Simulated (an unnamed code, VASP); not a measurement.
# Al36N36O (start site: O_i (void)) in two plane-wave programs, part 2 of 2

Aim: how closely do two programs agree when they are given the same cell, functional and k mesh? Of the first pair: The structure shown is the start of the unnamed-code relaxation below; VASP solves that cell, so the two are compared at the walk's first step.

VASP 6.6.1 and the unnamed code.

So far: The starting structure; the unnamed code: relaxation, r2SCAN.

## (3) VASP: single point, r2SCAN, start cell, pair 1

Level of this step: r2SCAN; plane waves and PAW (Al, N, O) (VASP).

The same cell, functional and mesh now go to VASP, with its own data sets.

Lines of VASP's logs that name or quote its potential files are left out.

Contents of INCAR:

```
SYSTEM = Al36N36O
PREC = Accurate
ENCUT = 580
EDIFF = 1E-06
NELM = 120
ISMEAR = 0
SIGMA = 0.01
LREAL = Auto
ALGO = Normal
METAGGA = R2SCAN
LASPH = .TRUE.
NBANDS = 200
LORBIT = 11
LWAVE = .FALSE.
LCHARG = .FALSE.
ISIF = 2
ISYM = 0
GGA_COMPAT = .FALSE.
EFERMI = MIDGAP
LMIXTAU = .TRUE.
NCORE = 2
```

Contents of POSCAR:

```
Al36N36O
1.0
    9.3195655359      0.0000000860      0.0000000000
   -4.6597828424      8.0709804634      0.0000000000
    0.0000000000      0.0000000000      9.9564777190
Al N O
36 36 1
Direct
    0.2277650460      0.1118430387      0.2507791481
    0.1124963205      0.2203170976      0.5038496687
    0.2260030886      0.1141453612      0.7457702623
    0.1133932336      0.2279566898      0.0014211131
    0.2219994536      0.4419241252      0.2540852369
    0.1169998895      0.5591795211      0.5010254772
    0.2161287647      0.4422921103      0.7492569371
    0.1104074343      0.5584958371      0.0035256726
    0.2253525312      0.7838755167      0.2487185800
    0.1115153768      0.8886143416      0.5045929034
    0.2247307850      0.7745443083      0.7514560080
    0.1078115248      0.8914747128      0.9980698275
    0.5547493415      0.1054767703      0.2505048543
    0.4438596613      0.2197602844      0.5041700631
    0.5589091002      0.1111738476      0.7535445980
    0.4412426427      0.2207486402      0.9953041909
    0.5553435913      0.4458662697      0.2544125615
    0.4401588556      0.5523712989      0.4961087786
    0.5581605291      0.4453146639      0.7541399892
    0.4474784844      0.5602662504      0.9964026717
    0.5504440384      0.7749872498      0.2467728116
    0.4407309781      0.8828147949      0.4988437819
    0.5526512147      0.7716857922      0.7505041653
    0.4400878746      0.8829310137      0.0000820854
    0.8928392585      0.1158399438      0.2467170690
    0.7768715953      0.2266377600      0.4976237722
    0.8831587578      0.1082704794      0.7515102440
    0.7816155075      0.2269079873      0.9966295592
    0.8834122596      0.4393212126      0.2488762663
    0.7764935268      0.5586368290      0.5030641499
    0.8903088968      0.4429936288      0.7451515696
    0.7764727848      0.5594404489      0.9971396793
    0.8893886362      0.7825909073      0.2469920658
    0.7774606026      0.8837107171      0.5013558149
    0.8917365784      0.7756283083      0.7466514976
    0.7816570774      0.8946243849      0.0012465534
    0.2210668561      0.1148244609      0.4375331440
    0.1150087319      0.2274581135      0.1928004114
    0.2253782260      0.1168709285      0.9385674597
    0.1126548375      0.2238984469      0.6951875146
    0.2239244302      0.4401684525      0.4398657963
    0.1162321482      0.5611160888      0.1907159393
    0.2214980333      0.4391857962      0.9384317691
    0.1106362447      0.5499708506      0.6905352670
    0.2273520949      0.7777703104      0.4389392638
    0.1070448532      0.8908699536      0.1899124423
    0.2260667996      0.7802997429      0.9365007649
    0.1153904355      0.8920996678      0.6938883604
    0.5613888067      0.1144364004      0.4420455832
    0.4398099410      0.2213610813      0.1934391915
    0.5567114582      0.1156828413      0.9436180409
    0.4402098832      0.2193584745      0.6868001107
    0.5495088256      0.4402607550      0.4402836147
    0.4423359349      0.5509127400      0.1937171010
    0.5516955546      0.4464347261      0.9417993255
    0.4498392225      0.5566566518      0.6923636244
    0.5609313377      0.7792810279      0.4426342452
    0.4406154548      0.8831125282      0.1888114505
    0.5500241506      0.7774137208      0.9406429929
    0.4424818804      0.8903427526      0.6862159684
    0.8912632854      0.1128727702      0.4357912630
    0.7763812388      0.2176397206      0.1936722056
    0.8910643070      0.1096244660      0.9363606552
    0.7774340773      0.2168804572      0.6917110844
    0.8882785230      0.4446752089      0.4354261740
    0.7726517967      0.5545694174      0.1879953989
    0.8917197515      0.4419381189      0.9429434048
    0.7794356786      0.5513527078      0.6892893445
    0.8925838800      0.7803640403      0.4364273313
    0.7793133112      0.8868165355      0.1944728904
    0.8939405895      0.7827570581      0.9421804844
    0.7780798017      0.8871500762      0.6857047434
    0.6681662440      0.6622585653      0.3456578819
```

Contents of KPOINTS:

```
Points of the shifted mesh
1
Reciprocal
 0.2500000000  0.2500000000  0.2500000000 1
```

Potentials, in the order of the species: Al, N and O (PBE family, release 64).

Command:

```
> mpirun -np 8 vasp_std
```

Numbers of over 12 decimals in the logs are rounded to 6 here.

The log of the run:

```text
[banner, memory and clock lines left out]
running    8 mpi-ranks, on    1 nodes
[...]
|                                                                             |
|               ----> ADVICE to this user running VASP <----                  |
|                                                                             |
|     You enforced a specific xc type in the INCAR file but a different       |
|     [... a line on the potential file left out ...]
|     I HOPE YOU KNOW WHAT YOU ARE DOING!                                     |
|                                                                             |

 LDA part: xc-table for (None), standard interpolation
 POSCAR, INCAR and KPOINTS ok, starting setup
[...]
entering main loop
       N       E                     dE             d eps       ncg     rms          rms(c)
DAV:   1     0.121206834864E+04    0.12121E+04   -0.15208E+05   400   0.151E+03
DAV:   2    -0.700860718998E+03   -0.19129E+04   -0.18390E+04   504   0.304E+02
DAV:   3    -0.846430530054E+03   -0.14557E+03   -0.14421E+03   480   0.906E+01
DAV:   4    -0.848708707331E+03   -0.22782E+01   -0.22708E+01   480   0.120E+01
[...]
DAV:  27    -0.690684824952E+03   -0.14119E-04   -0.28272E-05   392   0.795E-03    0.154E-02
DAV:  28    -0.690684828584E+03   -0.36324E-05   -0.74322E-06   296   0.532E-03    0.683E-03
DAV:  29    -0.690684828879E+03   -0.29508E-06   -0.22364E-06   224   0.294E-03
   1 F= -.69068483E+03 E0= -.69068469E+03  d E =-.271933E-03
```

Hardware: 8 MPI ranks of AMD EPYC 7R43 (Zen 3), shared host.

Parts of OUTCAR (step 3):

```text
  FREE ENERGIE OF THE ION-ELECTRON SYSTEM (eV)
  ---------------------------------------------------
  free  energy   TOTEN  =      -690.6848288791 eV

  energy  without entropy=     -690.6845569461  energy(sigma->0) =     -690.68469291
```

The run ends at a pressure of 3.07 GPa, with forces up to 4.3 eV/Å.

## (4) Side by side

Known differences besides the potentials themselves: VASP keeps PBE cores, the unnamed code makes them for the functional; fixed occupations in the unnamed code, narrow Gaussian smearing in VASP; the cutoff is 500 eV in the unnamed code and 580 eV in VASP (PREC = Accurate, projectors in real space). Total energies have different zeros and are not compared.

Forces on 9 of the 73 atoms, those with the largest forces and the largest differences (eV/Å; atoms numbered as in POSCAR):

```tsv
atom	unnamed code x, y, z	VASP x, y, z
Al3	-0.781, -0.090, 1.173	-0.783, -0.094, 1.191
N52	1.346, 0.717, 1.336	1.354, 0.721, 1.353
N53	0.902, -2.722, 2.604	0.906, -2.734, 2.613
N54	-1.699, 0.053, -1.932	-1.696, 0.056, -1.938
N57	-3.067, 0.515, 0.363	-3.082, 0.514, 0.361
N66	2.225, -0.655, -1.246	2.230, -0.653, -1.242
N69	3.111, 1.034, 2.761	3.098, 1.027, 2.757
N70	-1.388, 2.334, -2.399	-1.397, 2.345, -2.401
O73	-0.812, 0.285, -0.898	-0.797, 0.296, -0.898
```

The forces differ by 6.8 meV/Å r.m.s., which is 0.7 % of the r.m.s. force of 0.952 eV/Å (both taken over all components).

## (5) the unnamed code: relaxation, r2SCAN

This run makes the geometry at which the two programs are then compared.

The structure compared here is the end of the unnamed-code relaxation.

This is the run of step 2 again, met here at its other cell.

## (6) VASP: single point, r2SCAN, relaxed atoms in a fixed cell, pair 2

The same cell, functional and mesh now go to VASP, with its own data sets.

INCAR is that of step 3.

Contents of POSCAR:

```
Al36N36O
1.0
    9.3195655372      0.0000000854      0.0000000000
   -4.6597828426      8.0709804647      0.0000000000
    0.0000000000      0.0000000000      9.9564777200
Al N O
36 36 1
Direct
    0.2236697610      0.1093478158      0.2494430085
    0.1112397630      0.2192196694      0.4987806147
    0.2235122238      0.1092744208      0.7493943904
    0.1119150371      0.2201466275      0.0005052791
    0.2244769613      0.4433670644      0.2486242448
    0.1112914579      0.5531686896      0.4988151092
    0.2192983772      0.4401540907      0.7519080284
    0.1106717312      0.5528497454      0.0008370586
    0.2244215631      0.7760037565      0.2488123357
    0.1114366774      0.8872406205      0.4988846204
    0.2194072243      0.7741118118      0.7519302185
    0.1119509795      0.8868080878      0.0005565669
    0.5561835008      0.1068667241      0.2490191189
    0.4456560982      0.2205745580      0.4986894045
    0.5574472905      0.1119096157      0.7513803599
    0.4456895697      0.2204314102      0.0013551478
    0.5561803023      0.4444610422      0.2490814485
    0.4353123976      0.5394259707      0.5107621782
    0.5575814905      0.4406030632      0.7512597722
    0.4426968823      0.5485614898      0.9923114188
    0.5638994448      0.7791788427      0.2019871066
    0.4353617800      0.8915711898      0.5106290180
    0.5576558802      0.7763248721      0.7464202470
    0.4427105154      0.8891020153      0.9926455867
    0.8899849924      0.1070358492      0.2484195492
    0.7784952454      0.2193756370      0.4988847475
    0.8922828565      0.1123960524      0.7480931172
    0.7795593581      0.2207134167      0.9999522203
    0.8892229203      0.4421116760      0.2498392336
    0.7787199765      0.5544320018      0.4987635903
    0.8891862245      0.4420546909      0.7493064878
    0.7796024273      0.5538787336      0.0000155078
    0.8900304917      0.7780437049      0.2484950736
    0.7820268767      0.8885465591      0.5039941283
    0.8924047859      0.7747864835      0.7481486672
    0.7876434007      0.8913507689      0.9861505103
    0.2235688617      0.1096304177      0.4400453450
    0.1135151538      0.2211136992      0.1905991771
    0.2234378192      0.1094935044      0.9404345909
    0.1134671798      0.2205855469      0.6889656715
    0.2214984172      0.4407662619      0.4396467522
    0.1118676046      0.5531910228      0.1910706391
    0.2197886556      0.4412683696      0.9405203966
    0.1115052081      0.5529918521      0.6897002345
    0.2213913935      0.7760645628      0.4397646459
    0.1136285409      0.8869959092      0.1907029206
    0.2198588758      0.7740162436      0.9406019181
    0.1136514867      0.8874968967      0.6890623869
    0.5548588765      0.1069219580      0.4403847492
    0.4466553959      0.2206353294      0.1916414622
    0.5577464374      0.1121866239      0.9404388598
    0.4457420802      0.2201662566      0.6892557576
    0.5548863065      0.4439309665      0.4405523151
    0.4434492514      0.5501671432      0.1823287292
    0.5579110294      0.4411133188      0.9402491695
    0.4418443710      0.5477998771      0.6997365495
    0.5372042471      0.7666884673      0.4941089629
    0.4436194884      0.8875367247      0.1829745013
    0.5571900865      0.7764383370      0.9422378510
    0.4419714002      0.8885748269      0.6995330855
    0.8908683825      0.1099550572      0.4412520033
    0.7789495238      0.2191882542      0.1906817857
    0.8927488914      0.1146930109      0.9364258024
    0.7782578523      0.2201305129      0.6892339399
    0.8883845647      0.4419294254      0.4400163474
    0.7789715873      0.5543108078      0.1907814851
    0.8893591848      0.4423857628      0.9402423346
    0.7784290718      0.5526706762      0.6890981043
    0.8912861834      0.7767576156      0.4411063644
    0.7939960596      0.8943571469      0.1711672392
    0.8927427715      0.7735059116      0.9364730567
    0.7844401433      0.8893547021      0.6963217713
    0.6304348239      0.8109058835      0.3677300206
```

KPOINTS is that of step 3.

Command:

```
> mpirun -np 8 vasp_std
```

The log of the run:

```text
[banner, memory and clock lines left out]
running    8 mpi-ranks, on    1 nodes
[...]
[... a notice as in an earlier step ...]

 LDA part: xc-table for (None), standard interpolation
 POSCAR, INCAR and KPOINTS ok, starting setup
[...]
entering main loop
       N       E                     dE             d eps       ncg     rms          rms(c)
DAV:   1     0.121131852636E+04    0.12113E+04   -0.15217E+05   400   0.151E+03
DAV:   2    -0.704069925050E+03   -0.19154E+04   -0.18414E+04   496   0.305E+02
DAV:   3    -0.853208579578E+03   -0.14914E+03   -0.14800E+03   488   0.929E+01
DAV:   4    -0.855544158997E+03   -0.23356E+01   -0.23286E+01   480   0.121E+01
[...]
DAV:  24    -0.697705541825E+03   -0.24823E-05   -0.12545E-06   304   0.464E-03    0.449E-03
DAV:  25    -0.697705543100E+03   -0.12749E-05   -0.11293E-06   296   0.314E-03    0.195E-03
DAV:  26    -0.697705543673E+03   -0.57252E-06   -0.30691E-07   248   0.142E-03
   1 F= -.69770554E+03 E0= -.69770554E+03  d E =0.000000E+00
```

From OUTCAR (step 6):

```text
  FREE ENERGIE OF THE ION-ELECTRON SYSTEM (eV)
  ---------------------------------------------------
  free  energy   TOTEN  =      -697.7055436728 eV

  energy  without entropy=     -697.7055436728  energy(sigma->0) =     -697.70554367
```

The run ends at a pressure of 2.27 GPa, with forces up to 0.19 eV/Å.

## (7) Side by side

Compared:

```tsv
quantity	unnamed code	VASP	difference
gap on the k mesh (eV)	5.660	5.660	0.000
```

The largest component of a force difference here is 161 meV/Å. A gap on the mesh is an upper bound, since the band edges may lie between its points.

## (8) Summary of results

```
r.m.s. force difference (single point, r2SCAN, start cell, pair 1)                    : 0.72 % of the r.m.s. force
r.m.s. force difference (single point, r2SCAN, relaxed atoms in a fixed cell, pair 2) : 18 meV/Å
```

**Reading.** The r.m.s. force difference is 18 meV/Å (single point, r2SCAN, relaxed atoms in a fixed cell, pair 2), beyond the 12 meV/Å picked in this series as the mark of a large difference. What causes the difference of the single point, r2SCAN, relaxed atoms in a fixed cell, pair 2 pair stays open here. Such differences can come from data sets, numerical settings and the points named under the comparisons, not from the functional's error against experiment.

[Lines on the potential files, build, host, timing and source positions are cut from VASP's logs without a mark.]

[Logs are printed without paths, hosts, clocks, repeated set-up lines and the standing remarks that a program may print on its own settings, such as how far it seeks lower states.]

[Hosts, paths, dates, database ids (printed as entryN), source tags and the programs' standing remarks are cut or masked in the printed files.]

[VASP runs that did not converge can be left out without a line of their own.]
